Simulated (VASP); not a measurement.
Consider the following.

```xyz
2
Lattice="0.0000 2.5833 2.5833 2.5833 0.0000 2.5833 2.5833 2.5833 0.0000" Properties=species:S:1:pos:R:3 pbc="T T T"
Be     0.0000     0.0000     0.0000
Se     1.2917     1.2917     1.2917
```

Level of theory: r2SCAN meta-GGA, VASP's PBE PAW potentials (set 64) (plane waves; VASP 6.6.1). Numerical set-up: 400 eV cut-off, 10×10×10 Γ-centred mesh, tetrahedra with Blöchl corrections, potentials Be Se.

Task: Give the energies of bands 2 to 7 at the high-symmetry points, in eV from the valence-band maximum.

Result: 
```json
[
 {"band": "2", "Γ": "0.00", "X": "-5.17", "U": "-4.74", "L": "-5.78", "W": "-4.49"},
 {"band": "3", "Γ": "0.00", "X": "-2.67", "U": "-4.03", "L": "-1.08", "W": "-3.83"},
 {"band": "4", "Γ": "0.00", "X": "-2.67", "U": "-2.23", "L": "-1.08", "W": "-3.28"},
 {"band": "5", "Γ": "5.02", "X": "3.13", "U": "4.26", "L": "4.90", "W": "6.62"},
 {"band": "6", "Γ": "5.59", "X": "4.68", "U": "7.39", "L": "6.55", "W": "7.90"},
 {"band": "7", "Γ": "5.59", "X": "12.65", "U": "10.47", "L": "6.55", "W": "8.03"}
]
```

The gap is indirect, 3.13 eV, from the valence maximum at Γ to the conduction minimum at X.

Measured: gap 4.00 eV (computed value off by -0.87 eV), as given by Das et al., (2018), arXiv:1807.05623.

The compound is BeSe in the zinc blende structure. It was relaxed first.
